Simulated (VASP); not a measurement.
# BiBrO (P4/nmm) in VASP: single point with PBEsol

Aim: the single point of BiBrO with PBEsol.

Program: VASP 6.6.1. These are calculated values, not measurements. Logs are shortened: lines on timing, memory, paths and dates and some standing lists are left out, and cuts for length are marked.

## (1) The cell of the first run

Symmetry: P4/nmm, No. 129, tetragonal system. Conventional cell: a = 3.906 Å, b = 3.906 Å, c = 8.281 Å, α = 90.00°, β = 90.00°, γ = 90.00°. Within 3.2 Å of Bi (site symmetry 4mm) lie 4 O at 2.32 Å and 4 Br at 3.16 Å. Br (site symmetry 4mm) has 6 Bi at 3.16 to 4.23 Å and 4 O at 3.41 Å and 8 Br at 3.85 to 3.91 Å within 4.3 Å. Within 3.1 Å of O (site symmetry -4m2) lie 4 Bi at 2.32 Å and 4 O at 2.76 Å.

## (2) Single point, PBEsol

INCAR reads:

```
SYSTEM = BiBrO
ALGO     = Normal         ! electronic algorithm
EDIFF    = 1E-6           ! SCF threshold, eV
ENCUT    = 520            ! plane-wave cutoff, eV
GGA      = PS             ! functional
ISIF     = 2              ! what is computed and relaxed
ISMEAR   = 0              ! smearing method
LASPH    = .TRUE.         ! aspherical terms in the spheres
LCHARG   = .FALSE.        ! write CHGCAR
LREAL    = .FALSE.        ! projectors in reciprocal space
LWAVE    = .FALSE.        ! write WAVECAR
NBANDS   = 37             ! bands
NELM     = 60             ! most SCF steps
PREC     = Accurate       ! precision mode
SIGMA    = 0.02           ! smearing width, eV
```

KPOINTS reads:

```
k-points
0
G
  8 8 4
  0 0 0
```

POSCAR reads:

```
BiBrO
1.0
    3.9059839307      0.0000000000      0.0000000000
    0.0000000000      3.9059839307      0.0000000000
    0.0000000000      0.0000000000      8.2811260268
Bi Br O
2 2 2
Direct
    0.0000000000      0.5000000000      0.1513858460
    0.5000000000      0.0000000000      0.8486141540
    0.0000000000      0.5000000000      0.6621624985
    0.5000000000      0.0000000000      0.3378375015
    0.0000000000      0.0000000000      0.0000000000
    0.5000000000      0.5000000000      0.0000000000
```

Potentials or basis: VASP PAW PBE potentials, release 64 (Bi_d, Br, O).

The run is started by

```sh
cat potpaw_PBE.64/Bi_d/POTCAR potpaw_PBE.64/Br/POTCAR potpaw_PBE.64/O/POTCAR > POTCAR
mpirun -np 1 vasp_std > vasp.out
```

OUTCAR:

```text
SYSTEM = BiBrO
   EDIFF = 1E-6
   ENCUT = 520
   GGA = PS
   ISIF = 2
   ISMEAR = 0
   LASPH = .TRUE.
   LREAL = .FALSE.
   NELM = 60
   PREC = Accurate

 ion  position               nearest neighbor table
   1  0.000  0.500  0.151-   5 2.32   6 2.32   5 2.32   6 2.32   4 3.16   4 3.16   4 3.16   4 3.16
                             2 3.73   2 3.73   2 3.73   2 3.73
   2  0.500  0.000  0.849-   5 2.32   6 2.32   6 2.32   5 2.32   3 3.16   3 3.16   3 3.16   3 3.16
                             1 3.73   1 3.73   1 3.73   1 3.73
   3  0.000  0.500  0.662-   2 3.16   2 3.16   2 3.16   2 3.16
   4  0.500  0.000  0.338-   1 3.16   1 3.16   1 3.16   1 3.16
   5  0.000  0.000  0.000-   1 2.32   2 2.32   1 2.32   2 2.32
   6  0.500  0.500  0.000-   1 2.32   2 2.32   2 2.32   1 2.32

  LATTYP: Found a simple tetragonal cell.
 ALAT       =     3.9059839307
 C/A-ratio  =     2.1201126717

  Lattice vectors:

 A1 = (   3.9059839307,   0.0000000000,   0.0000000000)
 A2 = (   0.0000000000,   3.9059839307,   0.0000000000)
 A3 = (   0.0000000000,   0.0000000000,   8.2811260268)

Analysis of symmetry for initial positions (statically):
=====================================================================
 Subroutine PRICEL returns:
 Original cell was already a primitive cell.

 Routine SETGRP: Setting up the symmetry group for a
 simple tetragonal supercell.

 Subroutine GETGRP returns: Found 16 space group operations
 (whereof  8 operations were pure point group operations)
 out of a pool of 16 trial point group operations.

The static configuration has the point symmetry D_2d.
 The point group associated with its full space group is D_4h.

Analysis of symmetry for dynamics (positions and initial velocities):
=====================================================================
 Subroutine PRICEL returns:
 Original cell was already a primitive cell.

 Routine SETGRP: Setting up the symmetry group for a
 simple tetragonal supercell.

 Subroutine GETGRP returns: Found 16 space group operations
 (whereof  8 operations were pure point group operations)
 out of a pool of 16 trial point group operations.

The dynamic configuration has the point symmetry D_2d.
 The point group associated with its full space group is D_4h.

 Subroutine INISYM returns: Found 16 space group operations
 (whereof  8 operations are pure point group operations),
 and found     1 'primitive' translations

----------------------------------------------------------------------------------------

                                     Primitive cell

  volume of cell :     126.3427

  direct lattice vectors                    reciprocal lattice vectors
     3.905983931  0.000000000  0.000000000     0.256017438  0.000000000  0.000000000
     0.000000000  3.905983931  0.000000000     0.000000000  0.256017438  0.000000000
     0.000000000  0.000000000  8.281126027     0.000000000  0.000000000  0.120756525

  length of vectors
     3.905983931  3.905983931  8.281126027     0.256017438  0.256017438  0.120756525

  position of ions in fractional coordinates (direct lattice)
     0.000000000  0.500000000  0.151385846
     0.500000000  0.000000000  0.848614154
     0.000000000  0.500000000  0.662162499
     0.500000000  0.000000000  0.337837501
     0.000000000  0.000000000  0.000000000
     0.500000000  0.500000000  0.000000000

  ion indices of the primitive-cell ions
   primitive index   ion index
                 1           1
                 2           2
                 3           3
                 4           4
                 5           5
                 6           6

----------------------------------------------------------------------------------------

 KPOINTS: k-points

Automatic generation of k-mesh.
 Grid dimensions read from file:
 generate k-points for:    8    8    4

 Generating k-lattice:

  Cartesian coordinates                     Fractional coordinates (reciprocal lattice)
     0.032002180  0.000000000  0.000000000     0.125000000  0.000000000  0.000000000
     0.000000000  0.032002180  0.000000000     0.000000000  0.125000000  0.000000000
     0.000000000  0.000000000  0.030189131     0.000000000  0.000000000  0.250000000

  Length of vectors
     0.032002180  0.032002180  0.030189131

  Shift w.r.t. Gamma in fractional coordinates (k-lattice)
     0.000000000  0.000000000  0.000000000

 Subroutine IBZKPT returns following result:
 ===========================================

 Found     45 irreducible k-points:

 Following reciprocal coordinates:
            Coordinates               Weight
  0.000000  0.000000  0.000000      1.000000
  0.125000  0.000000  0.000000      4.000000
  0.250000  0.000000  0.000000      4.000000
  0.375000  0.000000  0.000000      4.000000
  0.500000  0.000000  0.000000      2.000000
  0.125000  0.125000  0.000000      4.000000
[... 16 lines left out ...]
  0.375000  0.125000  0.250000     16.000000
  0.500000  0.125000  0.250000      8.000000
 [... further k-points ...]
   k-points           NKPTS =     45   k-points in BZ     NKDIM =     45   number of bands    NBANDS=     37
   number of dos      NEDOS =    301   number of ions     NIONS =      6
   total plane-waves  NPLWV =  57600
   dimension x,y,z NGX =    30 NGY =   30 NGZ =   64
   dimension x,y,z NGXF=    60 NGYF=   60 NGZF=  128
   ions per type =               2   2   2
   NGX,Y,Z   is equivalent  to a cutoff of  12.77, 12.77, 12.85 a.u.
   NGXF,Y,Z  is equivalent  to a cutoff of  25.54, 25.54, 25.70 a.u.
 SYSTEM =  BiBrO
   PREC   = accura    normal or accurate (medium, high low for compatibility)
   ISTART =      0    job   : 0-new  1-cont  2-samecut
   ICHARG =      2    charge: 1-file 2-atom 10-const
   ISPIN  =      1    spin polarized calculation?
   LNONCOLLINEAR =      F non collinear calculations
   LSORBIT =      F    spin-orbit coupling
   LASPH  =      T    aspherical Exc in radial PAW
   ENCUT  =  520.0 eV  38.22 Ry    6.18 a.u.   7.26  7.26 15.40*2*pi/ulx,y,z
   NELM   =     60;   NELMIN=  2; NELMDL= -5     # of ELM steps
   EDIFF  = 0.1E-05   stopping-criterion for ELM
   LREAL  =      F    real-space projection
   EDIFFG = 0.1E-04   stopping-criterion for IOM
   NSW    =      0    number of steps for IOM
   IBRION =     -1    ionic relax: 0-MD 1-quasi-New 2-CG
   NFREE  =      0    steps in history (QN), initial steepest desc. (CG)
   ISIF   =      2    stress and relaxation
   ISYM   =      2    0-nonsym 1-usesym 2-fastsym
   POTIM  = 0.5000    time-step for ionic-motion
   TEBEG  =    0.0;   TEEND  =   0.0 temperature during run
   PSTRESS=    0.0 pullay stress
   NELECT =      56.0000    total number of electrons
   NUPDOWN=      -1.0000    fix difference up-down
   EMIN   =  10.00;   EMAX   =-10.00  energy-range for DOS
   EFERMI =   0.00;   METHOD = LEGACY
   ISMEAR =     0;   SIGMA  =   0.02  broadening in eV -4-tet -1-fermi 0-gaus
   EFERMI_NEDOS =   21; number of points for ismear=-14 and -15
   IALGO  =     38    algorithm
   IMIX   =      4    mixing-type and parameters
     AMIX     =   0.40;   BMIX     =  1.00
     AMIX_MAG =   1.60;   BMIX_MAG =  1.00
  volume/ion in A,a.u.               =      21.06       142.10
  Fermi-wavevector in a.u.,A,eV,Ry     =   1.248209  2.358774 21.198236  1.558026
  Thomas-Fermi vector in A             =   2.382306
   LORBIT       =      0    0 simple, 1 ext, 2 COOP (PROOUT), +10 PAW based schemes
   GGA     = PS    functional components
   LHFCALC =     F    Hartree Fock is set to
   AEXX    =    0.0000 exact exchange contribution
   IVDW    =     0    specifies the selected vdW correction
   LEPSILON=     F    determine dielectric tensor
   LRPA    =     F    only Hartree local field effects (RPA)
 non-spin polarized calculation
 Gauss-broadening in eV      SIGMA  =   0.02
  energy-cutoff  :      520.00
  volume of cell :      126.34
 maximum number of plane-waves:      3428
 NGX is ok and might be reduce to    30
   NGX = 15   NGY = 15   NGZ = 31

 number of electron      56.0000005 magnetization

 Free energy of the ion-electron system (eV)
  ---------------------------------------------------
  ext. energy  EPLUGINS =         0.00000000
  ---------------------------------------------------
  free energy    TOTEN  =       -29.79712729 eV

  energy without entropy =      -29.79712729  energy(sigma->0) =      -29.79712729

 E-fermi :   4.0806     XC(G=0): -10.1168

 val. band max:        3.9025009907   @ k =   0.3750   0.0000   0.5000
 cond. band min:       6.0235711797   @ k =   0.0000   0.0000   0.5000
 fundamental gap:      2.1210701890
 Fermi energy:         4.0805865968

 k-point     1 :       0.0000    0.0000    0.0000
  band No.  band energies     occupation
      1     -18.2114      2.00000
      2     -18.0169      2.00000
      3     -18.0169      2.00000
      4     -18.0092      2.00000
      5     -18.0032      2.00000
      6     -17.9757      2.00000
[... 29 lines left out ...]
     36      11.9607      0.00000
     37      12.0204      0.00000

 k-point     2 :       0.1250    0.0000    0.0000
  band No.  band energies     occupation
      1     -18.2065      2.00000
      2     -18.0169      2.00000
      3     -18.0155      2.00000
      4     -18.0021      2.00000
      5     -18.0004      2.00000
      6     -17.9747      2.00000
[... 29 lines left out ...]
     36      12.1499      0.00000
     37      12.3082      0.00000

 k-point     3 :       0.2500    0.0000    0.0000
  band No.  band energies     occupation
      1     -18.1944      2.00000
      2     -18.0325      2.00000
      3     -18.0138      2.00000
      4     -18.0116      2.00000
      5     -17.9845      2.00000
      6     -17.9835      2.00000
[... 29 lines left out ...]
     36      12.5747      0.00000
     37      13.0376      0.00000
[... 761 lines left out ...]
 k-point    23 :       0.3750    0.1250    0.2500
  band No.  band energies     occupation
      1     -18.1799      2.00000
      2     -18.1073      2.00000
      3     -18.0026      2.00000
      4     -17.9998      2.00000
      5     -17.9869      2.00000
      6     -17.9815      2.00000
[... 29 lines left out ...]
     36      12.9167      0.00000
     37      13.1635      0.00000

 k-point    24 :       0.5000    0.1250    0.2500
  band No.  band energies     occupation
      1     -18.1527      2.00000
      2     -18.1527      2.00000
      3     -17.9936      2.00000
      4     -17.9936      2.00000
      5     -17.9927      2.00000
      6     -17.9927      2.00000
[... 29 lines left out ...]
     36      12.6686      0.00000
     37      13.1750      0.00000

 [... further k-points ...]

------------------------ aborting loop because EDIFF is reached ----------------------------------------

  FORCE on cell =-STRESS in cart. coord.  units (eV):
  Direction    XX          YY          ZZ          XY          YZ          ZX
  --------------------------------------------------------------------------------------
  -------------------------------------------------------------------------------------
  Total        0.0790254      0.0790254      0.0923069      0.0000000     -0.0000000      0.0000000
  in kB        1.0021366      1.0021366      1.1705625      0.0000000     -0.0000000      0.0000000
  external PRESSURE =       1.0582786 kB  Pullay stress =       0.0000000 kB

 VOLUME and BASIS-vectors are now :
 -----------------------------------------------------------------------------
  energy-cutoff  :      520.00
  volume of cell :      126.34
      direct lattice vectors                 reciprocal lattice vectors
     3.905983931  0.000000000  0.000000000     0.256017438  0.000000000  0.000000000
     0.000000000  3.905983931  0.000000000     0.000000000  0.256017438  0.000000000
     0.000000000  0.000000000  8.281126027     0.000000000  0.000000000  0.120756525

 POSITION                                       TOTAL-FORCE (eV/Angst)
 -----------------------------------------------------------------------------------
      0.00000      1.95299      1.25365        -0.000000     -0.000000      0.048670
      1.95299      0.00000      7.02748         0.000000      0.000000     -0.048670
      0.00000      1.95299      5.48345        -0.000000     -0.000000     -0.003146
      1.95299      0.00000      2.79767         0.000000      0.000000      0.003146
      0.00000      0.00000      0.00000        -0.000000      0.000000     -0.000000
      1.95299      1.95299      0.00000        -0.000000     -0.000000     -0.000000
 -----------------------------------------------------------------------------------
    total drift:                                0.000000      0.000000     -0.000000

  FREE ENERGIE OF THE ION-ELECTRON SYSTEM (eV)
  ---------------------------------------------------
  free  energy   TOTEN  =       -29.7971272910 eV

  energy  without entropy=      -29.7971272910  energy(sigma->0) =      -29.79712729
```

Run time: 4.1 min. Hardware: 1 thread of AMD EPYC 7R43 (Zen 3), shared host; peak memory 0.29 GiB.

What came out:

```
Free energy            : -29.7971 eV
Pressure               : 0.1 GPa
Largest force          : 0.049 eV/Å
Band gap on the k mesh : 2.12 eV (least direct gap 2.34 eV)
```

Forces in eV/Å, atoms in the order of the input:
```
Bi   0.000  0.000  0.049
Bi   0.000  0.000 -0.049
Br   0.000  0.000 -0.003
Br   0.000  0.000  0.003
O    0.000  0.000  0.000
O    0.000  0.000  0.000
```

Levels at points of the mesh, in eV from the valence-band top:
| k point | band 26 | band 27 | band 28 | band 29 | band 30 | band 31 |
| --- | --- | --- | --- | --- | --- | --- |
| (0.00, 0.00, 0.00) | -0.87 | -0.87 | -0.72 | 2.30 | 3.14 | 4.94 |
| (0.50, 0.00, 0.00) | -0.56 | -0.14 | -0.14 | 4.28 | 4.28 | 4.86 |
| (0.50, 0.50, 0.00) | -0.95 | -0.81 | -0.81 | 3.37 | 3.37 | 5.04 |
| (0.00, 0.00, 0.50) | -0.57 | -0.57 | -0.22 | 2.12 | 2.49 | 4.79 |
| (0.50, 0.00, 0.50) | -0.56 | -0.12 | -0.12 | 4.13 | 4.13 | 4.90 |
| (0.50, 0.50, 0.50) | -1.08 | -0.95 | -0.95 | 3.96 | 3.96 | 5.26 |

Caveat: the PAW data sets were made with another functional, which shifts forces and pressure a little; spin-orbit coupling is left out, which moves the levels of the heavy elements. A k mesh can miss the band edges.
